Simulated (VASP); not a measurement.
# Cr2C (P-3m1) in VASP: single point with PBEsol

Aim: the single point of Cr2C with PBEsol.

All numbers are computed with VASP 6.6.1; they aren't measurements. Logs are shortened: lines on timing, memory, paths and dates and some standing lists are left out, and cuts for length are marked.

### 1 The cell of the first run

The structure is trigonal, space group P-3m1 (No. 164). Conventional cell: a = 2.816 Å, b = 2.816 Å, c = 4.231 Å, α = 90.00°, β = 90.00°, γ = 120.00°. Within 2.7 Å of Cr (site symmetry 3m) lie 3 C at 1.95 Å and 6 Cr at 2.65 to 2.69 Å. Within 2.6 Å of C (site symmetry -3m) lie 6 Cr at 1.95 Å.

### 2 Single point, PBEsol, collinear spin, antiferromagnetic start

File INCAR:

```
SYSTEM = Cr2C
ALGO     = Normal         ! electronic algorithm
EDIFF    = 1E-6           ! SCF threshold, eV
ENCUT    = 700            ! plane-wave cutoff, eV
GGA      = PS             ! functional
GGA_COMPAT= .FALSE.      
ISIF     = 2              ! what is computed and relaxed
ISMEAR   = 0              ! smearing method
ISPIN    = 2              ! spin polarisation
LASPH    = .TRUE.         ! aspherical terms in the spheres
LCHARG   = .FALSE.        ! write CHGCAR
LMAXMIX  = 4              ! l up to which the mixer works
LORBIT   = 11             ! projections on sites
LREAL    = .FALSE.        ! projectors in reciprocal space
LWAVE    = .FALSE.        ! write WAVECAR
MAGMOM   = 3 -3 0         ! initial moments
NBANDS   = 27             ! bands
NELM     = 200            ! most SCF steps
PREC     = Accurate       ! precision mode
SIGMA    = 0.1            ! smearing width, eV
```

File KPOINTS:

```
k-points
0
G
  9 9 5
  0 0 0
```

File POSCAR:

```
Cr2C
1.0
    2.8155400000      0.0000000000      0.0000000000
   -1.4077700000      2.4383300000      0.0000000000
    0.0000000000      0.0000000000      4.2309200000
Cr C
2 1
Direct
    0.6666666667      0.3333333333      0.2467100000
    0.3333333333      0.6666666667      0.7532900000
    0.0000000000      0.0000000000      0.5000000000
```

Potentials or basis: VASP PAW PBE potentials, release 64 (Cr_sv, C).

Run with:

```sh
> cat potpaw_PBE.64/Cr_sv/POTCAR potpaw_PBE.64/C/POTCAR > POTCAR
> mpirun -np 1 vasp_std > vasp.out
```

OUTCAR:

```text
SYSTEM = Cr2C
   EDIFF = 1E-6
   ENCUT = 700
   GGA = PS
   ISIF = 2
   ISMEAR = 0
   ISPIN = 2
   LASPH = .TRUE.
   LORBIT = 11
   LREAL = .FALSE.
   NELM = 200
   PREC = Accurate

 ion  position               nearest neighbor table
   1  0.667  0.333  0.247-   3 1.95   3 1.95   3 1.95   2 2.65   2 2.65   2 2.65   2 2.69   2 2.69
                             2 2.69
   2  0.333  0.667  0.753-   3 1.95   3 1.95   3 1.95   1 2.65   1 2.65   1 2.65   1 2.69   1 2.69
                             1 2.69
   3  0.000  0.000  0.500-   1 1.95   2 1.95   1 1.95   2 1.95   1 1.95   2 1.95

  LATTYP: Found a hexagonal cell.
 ALAT       =     2.8155400000
 C/A-ratio  =     1.5027028563

  Lattice vectors:

 A1 = (   2.8155400000,   0.0000000000,   0.0000000000)
 A2 = (  -1.4077700000,   2.4383300000,   0.0000000000)
 A3 = (   0.0000000000,   0.0000000000,   4.2309200000)

Analysis of symmetry for initial positions (statically):
=====================================================================
 Subroutine PRICEL returns:
 Original cell was already a primitive cell.

 Routine SETGRP: Setting up the symmetry group for a
 hexagonal supercell.

 Subroutine GETGRP returns: Found 12 space group operations
 (whereof 12 operations were pure point group operations)
 out of a pool of 24 trial point group operations.

The static configuration has the point symmetry D_3d.

Analysis of symmetry for dynamics (positions and initial velocities):
=====================================================================
 Subroutine PRICEL returns:
 Original cell was already a primitive cell.

 Routine SETGRP: Setting up the symmetry group for a
 hexagonal supercell.

 Subroutine GETGRP returns: Found 12 space group operations
 (whereof 12 operations were pure point group operations)
 out of a pool of 24 trial point group operations.

The dynamic configuration has the point symmetry D_3d.

Analysis of structural, dynamic, and magnetic symmetry:
=====================================================================
 Subroutine PRICEL returns:
 Original cell was already a primitive cell.

 Routine SETGRP: Setting up the symmetry group for a
 hexagonal supercell.

 Subroutine GETGRP returns: Found 12 space group operations
 (whereof 12 operations were pure point group operations)
 out of a pool of 24 trial point group operations.

The overall configuration has the point symmetry D_3d.

 Subroutine INISYM returns: Found 12 space group operations
 (whereof 12 operations are pure point group operations),
 and found     1 'primitive' translations

----------------------------------------------------------------------------------------

                                     Primitive cell

  volume of cell :      29.0462

  direct lattice vectors                    reciprocal lattice vectors
     2.815540000  0.000000000  0.000000000     0.355171654  0.205058380  0.000000000
    -1.407770000  2.438330000  0.000000000     0.000000000  0.410116760  0.000000000
     0.000000000  0.000000000  4.230920000     0.000000000  0.000000000  0.236355214

  length of vectors
     2.815540000  2.815540723  4.230920000     0.410116866  0.410116760  0.236355214

  position of ions in fractional coordinates (direct lattice)
     0.666666667  0.333333333  0.246710000
     0.333333333  0.666666667  0.753290000
     0.000000000  0.000000000  0.500000000

  ion indices of the primitive-cell ions
   primitive index   ion index
                 1           1
                 2           2
                 3           3

----------------------------------------------------------------------------------------

 KPOINTS: k-points

Automatic generation of k-mesh.
 Grid dimensions read from file:
 generate k-points for:    9    9    5

 Generating k-lattice:

  Cartesian coordinates                     Fractional coordinates (reciprocal lattice)
     0.039463517  0.022784264  0.000000000     0.111111111  0.000000000  0.000000000
     0.000000000  0.045568529  0.000000000     0.000000000  0.111111111  0.000000000
     0.000000000  0.000000000  0.047271043     0.000000000  0.000000000  0.200000000

  Length of vectors
     0.045568541  0.045568529  0.047271043

  Shift w.r.t. Gamma in fractional coordinates (k-lattice)
     0.000000000  0.000000000  0.000000000

 Subroutine IBZKPT returns following result:
 ===========================================

 Found     50 irreducible k-points:

 Following reciprocal coordinates:
            Coordinates               Weight
  0.000000  0.000000  0.000000      1.000000
  0.111111  0.000000  0.000000      6.000000
  0.222222 -0.000000  0.000000      6.000000
  0.333333  0.000000  0.000000      6.000000
  0.444444 -0.000000  0.000000      6.000000
  0.111111  0.111111  0.000000      6.000000
[... 16 lines left out ...]
  0.222222  0.111111  0.200000     12.000000
 -0.111111  0.333333  0.200000     12.000000
 [... further k-points ...]
   k-points           NKPTS =     50   k-points in BZ     NKDIM =     50   number of bands    NBANDS=     27
   number of dos      NEDOS =    301   number of ions     NIONS =      3
   total plane-waves  NPLWV =  23040
   dimension x,y,z NGX =    24 NGY =   24 NGZ =   40
   dimension x,y,z NGXF=    48 NGYF=   48 NGZF=   80
   ions per type =               2   1
   NGX,Y,Z   is equivalent  to a cutoff of  14.17, 14.17, 15.72 a.u.
   NGXF,Y,Z  is equivalent  to a cutoff of  28.34, 28.34, 31.43 a.u.
 SYSTEM =  Cr2C
   PREC   = accura    normal or accurate (medium, high low for compatibility)
   ISTART =      0    job   : 0-new  1-cont  2-samecut
   ICHARG =      2    charge: 1-file 2-atom 10-const
   ISPIN  =      2    spin polarized calculation?
   LNONCOLLINEAR =      F non collinear calculations
   LSORBIT =      F    spin-orbit coupling
   LASPH  =      T    aspherical Exc in radial PAW
   ENCUT  =  700.0 eV  51.45 Ry    7.17 a.u.   6.07  6.07  9.13*2*pi/ulx,y,z
   NELM   =    200;   NELMIN=  2; NELMDL= -5     # of ELM steps
   EDIFF  = 0.1E-05   stopping-criterion for ELM
   LREAL  =      F    real-space projection
   EDIFFG = 0.1E-04   stopping-criterion for IOM
   NSW    =      0    number of steps for IOM
   IBRION =     -1    ionic relax: 0-MD 1-quasi-New 2-CG
   NFREE  =      0    steps in history (QN), initial steepest desc. (CG)
   ISIF   =      2    stress and relaxation
   ISYM   =      2    0-nonsym 1-usesym 2-fastsym
   POTIM  = 0.5000    time-step for ionic-motion
   TEBEG  =    0.0;   TEEND  =   0.0 temperature during run
   PSTRESS=    0.0 pullay stress
   NELECT =      32.0000    total number of electrons
   NUPDOWN=      -1.0000    fix difference up-down
   EMIN   =  10.00;   EMAX   =-10.00  energy-range for DOS
   EFERMI =   0.00;   METHOD = LEGACY
   ISMEAR =     0;   SIGMA  =   0.10  broadening in eV -4-tet -1-fermi 0-gaus
   EFERMI_NEDOS =   21; number of points for ismear=-14 and -15
   IALGO  =     38    algorithm
   IMIX   =      4    mixing-type and parameters
     AMIX     =   0.40;   BMIX     =  1.00
     AMIX_MAG =   1.60;   BMIX_MAG =  1.00
  volume/ion in A,a.u.               =       9.68        65.34
  Fermi-wavevector in a.u.,A,eV,Ry     =   1.690811  3.195170 38.896921  2.858843
  Thomas-Fermi vector in A             =   2.772691
   LORBIT       =     11    0 simple, 1 ext, 2 COOP (PROOUT), +10 PAW based schemes
   GGA     = PS    functional components
   LHFCALC =     F    Hartree Fock is set to
   AEXX    =    0.0000 exact exchange contribution
   IVDW    =     0    specifies the selected vdW correction
   LEPSILON=     F    determine dielectric tensor
   LRPA    =     F    only Hartree local field effects (RPA)
 spin polarized calculation
 Gauss-broadening in eV      SIGMA  =   0.10
  energy-cutoff  :      700.00
  volume of cell :       29.05
 maximum number of plane-waves:      1248
   NGX = 13   NGY = 13   NGZ = 19

 number of electron      32.0000017 magnetization      -0.0000000

 number of electron      32.0000017 magnetization       0.0000000

 Free energy of the ion-electron system (eV)
  ---------------------------------------------------
  ext. energy  EPLUGINS =         0.00000000
  ---------------------------------------------------
  free energy    TOTEN  =       -30.68232960 eV

  energy without entropy =      -30.67182156  energy(sigma->0) =      -30.67707558

 E-fermi :  12.9879     XC(G=0): -13.7323

 val. band max:       12.9784618758   @ k =   0.0000   0.1111   0.4000
 cond. band min:      13.0289122022   @ k =  -0.1111   0.3333   0.2000
 fundamental gap:      0.0504503264
 Fermi energy:        12.9878581581

 spin component 1

 k-point     1 :       0.0000    0.0000    0.0000
  band No.  band energies     occupation
      1     -58.8471      1.00000
      2     -58.7321      1.00000
      3     -30.5536      1.00000
      4     -30.1627      1.00000
      5     -30.1627      1.00000
      6     -30.0713      1.00000
[... 19 lines left out ...]
     26      30.3143      0.00000
     27      30.3143      0.00000

 k-point     2 :       0.1111    0.0000    0.0000
  band No.  band energies     occupation
      1     -58.8393      1.00000
      2     -58.7304      1.00000
      3     -30.5328      1.00000
      4     -30.1988      1.00000
      5     -30.1772      1.00000
      6     -30.1061      1.00000
[... 19 lines left out ...]
     26      28.9600      0.00000
     27      30.1657      0.00000

 k-point     3 :       0.2222   -0.0000    0.0000
  band No.  band energies     occupation
      1     -58.8187      1.00000
      2     -58.7271      1.00000
      3     -30.4756      1.00000
      4     -30.2903      1.00000
      5     -30.2112      1.00000
      6     -30.1921      1.00000
[... 594 lines left out ...]
      1     -58.7943      1.00000
      2     -58.7331      1.00000
      3     -30.4401      1.00000
      4     -30.3297      1.00000
      5     -30.2586      1.00000
      6     -30.2192      1.00000
[... 19 lines left out ...]
     26      26.8707      0.00000
     27      28.4881      0.00000

 k-point    24 :      -0.1111    0.3333    0.2000
  band No.  band energies     occupation
      1     -58.7943      1.00000
      2     -58.7332      1.00000
      3     -30.4506      1.00000
      4     -30.3138      1.00000
      5     -30.2613      1.00000
      6     -30.2137      1.00000
[... 19 lines left out ...]
     26      27.5118      0.00000
     27      28.0876      0.00000

 [... further k-points ...]

 spin component 2

 k-point     1 :       0.0000    0.0000    0.0000
  band No.  band energies     occupation
      1     -58.8471      1.00000
      2     -58.7321      1.00000
      3     -30.5536      1.00000
      4     -30.1627      1.00000
      5     -30.1627      1.00000
      6     -30.0713      1.00000
[... 19 lines left out ...]
     26      30.3143      0.00000
     27      30.3143      0.00000

 k-point     2 :       0.1111    0.0000    0.0000
  band No.  band energies     occupation
      1     -58.8393      1.00000
      2     -58.7304      1.00000
      3     -30.5328      1.00000
      4     -30.1988      1.00000
      5     -30.1772      1.00000
      6     -30.1061      1.00000
[... 19 lines left out ...]
     26      28.9600      0.00000
     27      30.1657      0.00000

 k-point     3 :       0.2222   -0.0000    0.0000
  band No.  band energies     occupation
      1     -58.8187      1.00000
      2     -58.7271      1.00000
      3     -30.4756      1.00000
      4     -30.2903      1.00000
      5     -30.2112      1.00000
      6     -30.1921      1.00000
[... 594 lines left out ...]
      1     -58.7943      1.00000
      2     -58.7331      1.00000
      3     -30.4401      1.00000
      4     -30.3297      1.00000
      5     -30.2586      1.00000
      6     -30.2192      1.00000
[... 19 lines left out ...]
     26      26.8707      0.00000
     27      28.4882      0.00000

 k-point    24 :      -0.1111    0.3333    0.2000
  band No.  band energies     occupation
      1     -58.7943      1.00000
      2     -58.7332      1.00000
      3     -30.4506      1.00000
      4     -30.3138      1.00000
      5     -30.2613      1.00000
      6     -30.2137      1.00000
[... 19 lines left out ...]
     26      27.5117      0.00000
     27      28.0876      0.00000

 [... further k-points ...]
[... 5 lines left out ...]
  --------------------------------------------------------------------------------------
  -------------------------------------------------------------------------------------
  Total       -1.1437190     -1.1437198     -0.9725517      0.0000000     -0.0000000      0.0000000
  in kB      -63.0871533    -63.0871965    -53.6456219      0.0000000     -0.0000000      0.0000000
  external PRESSURE =     -59.9399906 kB  Pullay stress =       0.0000000 kB

 VOLUME and BASIS-vectors are now :
 -----------------------------------------------------------------------------
  energy-cutoff  :      700.00
  volume of cell :       29.05
      direct lattice vectors                 reciprocal lattice vectors
     2.815540000  0.000000000  0.000000000     0.355171654  0.205058380  0.000000000
    -1.407770000  2.438330000  0.000000000     0.000000000  0.410116760  0.000000000
     0.000000000  0.000000000  4.230920000     0.000000000  0.000000000  0.236355214

 POSITION                                       TOTAL-FORCE (eV/Angst)
 -----------------------------------------------------------------------------------
      1.40777      0.81278      1.04381        -0.000000      0.000000      0.261796
     -0.00000      1.62555      3.18711         0.000000      0.000000     -0.261796
      0.00000      0.00000      2.11546         0.000000      0.000000     -0.000000
 -----------------------------------------------------------------------------------
    total drift:                                0.000000      0.000000     -0.000000

  FREE ENERGIE OF THE ION-ELECTRON SYSTEM (eV)
  ---------------------------------------------------
  free  energy   TOTEN  =       -30.6823296036 eV

  energy  without entropy=      -30.6718215598  energy(sigma->0) =      -30.67707558

 total charge

# of ion       s       p       d       tot
------------------------------------------
    1        2.167   6.036   3.602  11.804
    2        2.167   6.036   3.602  11.804
    3        0.905   1.582   0.000   2.487
--------------------------------------------------
tot          5.238  13.653   7.204  26.095

 magnetization (x)

# of ion       s       p       d       tot
------------------------------------------
    1        0.000   0.000   0.000   0.000
    2       -0.000  -0.000  -0.000  -0.000
    3        0.000   0.000   0.000   0.000
--------------------------------------------------
tot          0.000   0.000   0.000   0.000
```

Run time: 2.2 min. Hardware: 1 thread of AMD EPYC 7R13 (Zen 3), shared host; peak memory 0.2 GiB.

Results:

```yaml
Free_energy: -30.6823 eV
Pressure: -6.0 GPa
Largest_force: 0.262 eV/Å
Band_gap_on_the_k_mesh: zero (filled and empty bands overlap)
Net_moment: 0.00 μB per cell
Valence_electrons_inside_the_program's_atomic_spheres: Cr 11.80; C 2.49
```

Forces in eV/Å, atoms in the order of the input:
```
Cr   0.000  0.000  0.262
Cr   0.000  0.000 -0.262
C    0.000  0.000  0.000
```

Caveat: the cell stands under tension; the moments typed at the start vanished in this run; the PAW data sets were made with another functional, which shifts forces and pressure a little.

The gap in the log of VASP goes by the Fermi energy; the results here count the filled bands.